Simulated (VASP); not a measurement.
# BeNi (Pm-3m) in VASP: a series of runs, part 2 of 2

VASP 6.6.1.

### Step 4. Single point, PBEsol

This run uses another cell than the first one, of 8.46 Å³/atom.

Input file INCAR:

```
SYSTEM = BeNi
ALGO = Normal ; EDIFF = 1E-7
ENCUT = 520 ; GGA = PS
ISIF = 2 ; ISMEAR = -1
LASPH = .True. ; LCHARG = .False.
LREAL = .False. ; LWAVE = .False.
NBANDS = 13 ; NELM = 60
PREC = Accurate ; SIGMA = 0.08
```

Input file KPOINTS:

```
k-points
0
Gamma
  18 18 18
  0 0 0
```

Input file POSCAR:

```
BeNi
1.0
    2.5668272994      0.0000000000      0.0000000000
    0.0000000000      2.5668272994      0.0000000000
    0.0000000000      0.0000000000      2.5668272994
Be Ni
1 1
Direct
    0.0000000000      0.0000000000      0.0000000000
    0.5000000000      0.5000000000      0.5000000000
```

Potentials or basis: VASP PAW PBE potentials, release 64 (Be, Ni).

Command:

```sh
$ cat potpaw_PBE.64/Be/POTCAR potpaw_PBE.64/Ni/POTCAR > POTCAR
$ mpirun -np 1 vasp_std > vasp.out
```

OUTCAR:

```text
SYSTEM = BeNi
   EDIFF = 1E-7
   ENCUT = 520
   GGA = PS
   ISIF = 2
   ISMEAR = -1
   LASPH = .True.
   LREAL = .False.
   NELM = 60
   PREC = Accurate

 ion  position               nearest neighbor table
   1  0.000  0.000  0.000-   2 2.22   2 2.22   2 2.22   2 2.22   2 2.22   2 2.22   2 2.22   2 2.22

   2  0.500  0.500  0.500-   1 2.22   1 2.22   1 2.22   1 2.22   1 2.22   1 2.22   1 2.22   1 2.22

  LATTYP: Found a simple cubic cell.
 ALAT       =     2.5668272994

  Lattice vectors:

 A1 = (   2.5668272994,   0.0000000000,   0.0000000000)
 A2 = (   0.0000000000,   2.5668272994,   0.0000000000)
 A3 = (   0.0000000000,   0.0000000000,   2.5668272994)

Analysis of symmetry for initial positions (statically):
=====================================================================
 Subroutine PRICEL returns:
 Original cell was already a primitive cell.

 Routine SETGRP: Setting up the symmetry group for a
 simple cubic supercell.

 Subroutine GETGRP returns: Found 48 space group operations
 (whereof 48 operations were pure point group operations)
 out of a pool of 48 trial point group operations.

The static configuration has the point symmetry O_h .

Analysis of symmetry for dynamics (positions and initial velocities):
=====================================================================
 Subroutine PRICEL returns:
 Original cell was already a primitive cell.

 Routine SETGRP: Setting up the symmetry group for a
 simple cubic supercell.

 Subroutine GETGRP returns: Found 48 space group operations
 (whereof 48 operations were pure point group operations)
 out of a pool of 48 trial point group operations.

The dynamic configuration has the point symmetry O_h .

 Subroutine INISYM returns: Found 48 space group operations
 (whereof 48 operations are pure point group operations),
 and found     1 'primitive' translations

----------------------------------------------------------------------------------------

                                     Primitive cell

  volume of cell :      16.9118

  direct lattice vectors                    reciprocal lattice vectors
     2.566827299  0.000000000  0.000000000     0.389586008  0.000000000  0.000000000
     0.000000000  2.566827299  0.000000000     0.000000000  0.389586008  0.000000000
     0.000000000  0.000000000  2.566827299     0.000000000  0.000000000  0.389586008

  length of vectors
     2.566827299  2.566827299  2.566827299     0.389586008  0.389586008  0.389586008

  position of ions in fractional coordinates (direct lattice)
     0.000000000  0.000000000  0.000000000
     0.500000000  0.500000000  0.500000000

  ion indices of the primitive-cell ions
   primitive index   ion index
                 1           1
                 2           2

----------------------------------------------------------------------------------------

 KPOINTS: k-points

Automatic generation of k-mesh.
 Grid dimensions read from file:
 generate k-points for:   18   18   18

 Generating k-lattice:

  Cartesian coordinates                     Fractional coordinates (reciprocal lattice)
     0.021643667  0.000000000  0.000000000     0.055555556  0.000000000  0.000000000
     0.000000000  0.021643667  0.000000000     0.000000000  0.055555556  0.000000000
     0.000000000  0.000000000  0.021643667     0.000000000  0.000000000  0.055555556

  Length of vectors
     0.021643667  0.021643667  0.021643667

  Shift w.r.t. Gamma in fractional coordinates (k-lattice)
     0.000000000  0.000000000  0.000000000

 Subroutine IBZKPT returns following result:
 ===========================================

 Found    220 irreducible k-points:

 Following reciprocal coordinates:
            Coordinates               Weight
  0.000000  0.000000  0.000000      1.000000
  0.055556  0.000000  0.000000      6.000000
  0.111111  0.000000  0.000000      6.000000
  0.166667  0.000000  0.000000      6.000000
  0.222222  0.000000  0.000000      6.000000
  0.277778  0.000000  0.000000      6.000000
[... 16 lines left out ...]
  0.277778  0.111111  0.000000     24.000000
  0.333333  0.111111  0.000000     24.000000
 [... further k-points ...]
   k-points           NKPTS =    220   k-points in BZ     NKDIM =    220   number of bands    NBANDS=     13
   number of dos      NEDOS =    301   number of ions     NIONS =      2
   total plane-waves  NPLWV =   8000
   dimension x,y,z NGX =    20 NGY =   20 NGZ =   20
   dimension x,y,z NGXF=    40 NGYF=   40 NGZF=   40
   ions per type =               1   1
   NGX,Y,Z   is equivalent  to a cutoff of  12.95, 12.95, 12.95 a.u.
   NGXF,Y,Z  is equivalent  to a cutoff of  25.91, 25.91, 25.91 a.u.
 SYSTEM =  BeNi
   PREC   = accura    normal or accurate (medium, high low for compatibility)
   ISTART =      0    job   : 0-new  1-cont  2-samecut
   ICHARG =      2    charge: 1-file 2-atom 10-const
   ISPIN  =      1    spin polarized calculation?
   LNONCOLLINEAR =      F non collinear calculations
   LSORBIT =      F    spin-orbit coupling
   LASPH  =      T    aspherical Exc in radial PAW
   ENCUT  =  520.0 eV  38.22 Ry    6.18 a.u.   4.77  4.77  4.77*2*pi/ulx,y,z
   NELM   =     60;   NELMIN=  2; NELMDL= -5     # of ELM steps
   EDIFF  = 0.1E-06   stopping-criterion for ELM
   LREAL  =      F    real-space projection
   EDIFFG = 0.1E-05   stopping-criterion for IOM
   NSW    =      0    number of steps for IOM
   IBRION =     -1    ionic relax: 0-MD 1-quasi-New 2-CG
   NFREE  =      0    steps in history (QN), initial steepest desc. (CG)
   ISIF   =      2    stress and relaxation
   ISYM   =      2    0-nonsym 1-usesym 2-fastsym
   POTIM  = 0.5000    time-step for ionic-motion
   TEBEG  =    0.0;   TEEND  =   0.0 temperature during run
   PSTRESS=    0.0 pullay stress
   NELECT =      12.0000    total number of electrons
   NUPDOWN=      -1.0000    fix difference up-down
   EMIN   =  10.00;   EMAX   =-10.00  energy-range for DOS
   EFERMI =   0.00;   METHOD = LEGACY
   ISMEAR =    -1;   SIGMA  =   0.08  broadening in eV -4-tet -1-fermi 0-gaus
   EFERMI_NEDOS =   21; number of points for ismear=-14 and -15
   IALGO  =     38    algorithm
   IMIX   =      4    mixing-type and parameters
     AMIX     =   0.40;   BMIX     =  1.00
     AMIX_MAG =   1.60;   BMIX_MAG =  1.00
  volume/ion in A,a.u.               =       8.46        57.06
  Fermi-wavevector in a.u.,A,eV,Ry     =   1.460176  2.759333 29.009179  2.132115
  Thomas-Fermi vector in A             =   2.576657
   LORBIT       =      0    0 simple, 1 ext, 2 COOP (PROOUT), +10 PAW based schemes
   GGA     = PS    functional components
   LHFCALC =     F    Hartree Fock is set to
   AEXX    =    0.0000 exact exchange contribution
   IVDW    =     0    specifies the selected vdW correction
   LEPSILON=     F    determine dielectric tensor
   LRPA    =     F    only Hartree local field effects (RPA)
 non-spin polarized calculation
  energy-cutoff  :      520.00
  volume of cell :       16.91
 maximum number of plane-waves:       480
 NGX is ok and might be reduce to    20
   NGX =  9   NGY =  9   NGZ =  9

 number of electron      12.0000015 magnetization

 Free energy of the ion-electron system (eV)
  ---------------------------------------------------
  ext. energy  EPLUGINS =         0.00000000
  ---------------------------------------------------
  free energy    TOTEN  =       -11.12143387 eV

  energy without entropy =      -11.10279816  energy(sigma->0) =      -11.11211602

 E-fermi :   9.4624     XC(G=0): -12.7531

 val. band max:        9.4613449335   @ k =   0.5000   0.1111   0.0000
 cond. band min:       9.4651141343   @ k =   0.5000   0.1111   0.0556
 fundamental gap:      0.0037692008
 Fermi energy:         9.4624458040

 k-point     1 :       0.0000    0.0000    0.0000
  band No.  band energies     occupation
      1      -1.1667      2.00000
      2       5.6828      2.00000
      3       5.6828      2.00000
      4       8.0923      2.00000
      5       8.0923      2.00000
      6       8.0923      2.00000
      7      16.5528      0.00000
      8      16.5528      0.00000
      9      16.5528      0.00000
     10      24.0020      0.00000
     11      24.0020      0.00000
     12      30.8955      0.00000
     13      38.3931      0.00000
[... 353 lines left out ...]
 k-point    24 :       0.3333    0.1111    0.0000
  band No.  band energies     occupation
      1       1.2015      2.00000
      2       5.4667      2.00000
      3       6.0766      2.00000
      4       7.1565      2.00000
      5       7.2829      2.00000
      6       8.0556      2.00000
      7      10.7607      0.00000
      8      18.1503      0.00000
      9      19.8163      0.00000
     10      25.4792      0.00000
     11      26.4912      0.00000
     12      29.5837      0.00000
     13      29.8997      0.00000

 [... further k-points ...]
[... 5 lines left out ...]
  --------------------------------------------------------------------------------------
  -------------------------------------------------------------------------------------
  Total        0.4483907      0.4483907      0.4483907     -0.0000000      0.0000000      0.0000000
  in kB       42.4792888     42.4792888     42.4792888     -0.0000000      0.0000000      0.0000000
  external PRESSURE =      42.4792888 kB  Pullay stress =       0.0000000 kB

 VOLUME and BASIS-vectors are now :
 -----------------------------------------------------------------------------
  energy-cutoff  :      520.00
  volume of cell :       16.91
      direct lattice vectors                 reciprocal lattice vectors
     2.566827299  0.000000000  0.000000000     0.389586008  0.000000000  0.000000000
     0.000000000  2.566827299  0.000000000     0.000000000  0.389586008  0.000000000
     0.000000000  0.000000000  2.566827299     0.000000000  0.000000000  0.389586008

 POSITION                                       TOTAL-FORCE (eV/Angst)
 -----------------------------------------------------------------------------------
      0.00000      0.00000      0.00000         0.000000      0.000000      0.000000
      1.28341      1.28341      1.28341         0.000000      0.000000      0.000000
 -----------------------------------------------------------------------------------
    total drift:                               -0.000000      0.000000      0.000000

  FREE ENERGIE OF THE ION-ELECTRON SYSTEM (eV)
  ---------------------------------------------------
  free  energy   TOTEN  =       -11.1214338730 eV

  energy  without entropy=      -11.1027981592  energy(sigma->0) =      -11.11211602
```

OSZICAR:

```text
N       E                     dE             d eps       ncg     rms          rms(c)
DAV:   1     0.370329693317E+02    0.37033E+02   -0.61335E+03  5840   0.119E+03
DAV:   2    -0.122972333567E+02   -0.49330E+02   -0.45465E+02  5960   0.192E+02
DAV:   3    -0.139923625148E+02   -0.16951E+01   -0.16826E+01  6950   0.410E+01
DAV:   4    -0.140048606373E+02   -0.12498E-01   -0.12495E-01  6476   0.331E+00
DAV:   5    -0.140051433146E+02   -0.28268E-03   -0.28267E-03  7099   0.488E-01    0.161E+01
DAV:   6    -0.154817720836E+02   -0.14766E+01   -0.81757E+01  6920   0.121E+02    0.184E+01
DAV:   7    -0.111410813793E+02    0.43407E+01   -0.24079E+01  6815   0.653E+01    0.107E+00
DAV:   8    -0.111332151417E+02    0.78662E-02   -0.13857E-01  6464   0.394E+00    0.101E+00
DAV:   9    -0.111216938030E+02    0.11521E-01   -0.37616E-02  8397   0.187E+00    0.330E-01
DAV:  10    -0.111214635090E+02    0.23029E-03   -0.12442E-03  6841   0.497E-01    0.115E-01
DAV:  11    -0.111214401963E+02    0.23313E-04   -0.43398E-05  7122   0.495E-02    0.252E-02
DAV:  12    -0.111214339655E+02    0.62307E-05   -0.18380E-05  8710   0.437E-02    0.534E-03
DAV:  13    -0.111214338730E+02    0.92510E-07   -0.57208E-07  6552   0.838E-03
   1 F= -.11121434E+02 E0= -.11112116E+02  d E =-.186357E-01
```

Run time: 22 s. Hardware: 1 thread of AMD EPYC 9R45 (Zen 5), shared host; peak memory 0.13 GiB.

Results:

| Quantity | Value |
| --- | --- |
| Free energy | -11.1214 eV |
| Pressure | 4.2 GPa |
| Band gap on the k mesh | zero (bands 6 and 7 overlap by 6.56 eV) |

Caveat: the cell stands under pressure; the PAW data sets were made with another functional, which shifts forces and pressure a little.

### Step 5. Summary

| cell | gap on the mesh (eV) | pressure (GPa) |
| --- | --- | --- |
| a = 2.527 Å, 2 atoms | none | 15.2 |
| a = 2.544 Å, 2 atoms | none | 10.2 |
| a = 2.567 Å, 2 atoms | none | 4.2 |

Alike in all rows: task single point; level PBEsol; potentials or basis VASP PAW PBE potentials, release 64 (Be, Ni); no spin polarisation; k mesh 18 × 18 × 18; cutoff (eV) 520; smearing fermi-dirac 0.08 eV.

Caveats: the cell stands under pressure; the PAW data sets were made with another functional, which shifts forces and pressure a little.

Absolute energies hang on the potentials; compare differences alone.
